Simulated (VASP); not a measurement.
Na2O (antifluorite): computed properties

Computed with PBEsol GGA, VASP's PBE PAW potentials (set 64) (plane waves; VASP).

```yaml
space_group: Fm-3m (225)
cell: a = 5.532 Å, b = 5.532 Å, c = 5.532 Å, α = 90.00°, β = 90.00°, γ = 90.00°
volume_per_atom: 14.11 Å³/atom
band gap (over mesh and band path): 1.94 eV
smallest direct gap (over mesh and band path): 1.95 eV
hill_bulk_modulus: 48.6 GPa
hill_shear_modulus: 32.2 GPa
Poisson's ratio: 0.228
density: 2.43 g/cm³
optical Γ-point spectrum: 242 (×3), 282 (×3) cm⁻¹
C11: 108 GPa
C12: 18.9 GPa
C44: 25.9 GPa
```

```
CELL_PARAMETERS angstrom
      0.00000     2.76587     2.76587
      2.76587     0.00000     2.76587
      2.76587     2.76587     0.00000
ATOMIC_POSITIONS crystal
  Na 0.25000 0.25000 0.25000
  Na 0.75000 0.75000 0.75000
  O  0.00000 0.00000 0.00000
```

Measured: a 5.550 Å (computed value off by -0.3 %), as given by Alok Shukla et al., The Journal of Chemical Physics (1998), arXiv:cond-mat/9803380. The calculation is for a static lattice, while the measured a holds thermal and zero-point effects, which are part of the difference.

The compound is Na2O in the antifluorite structure. It was relaxed first. Symmetry was kept, so distortions that lower it aren't found.
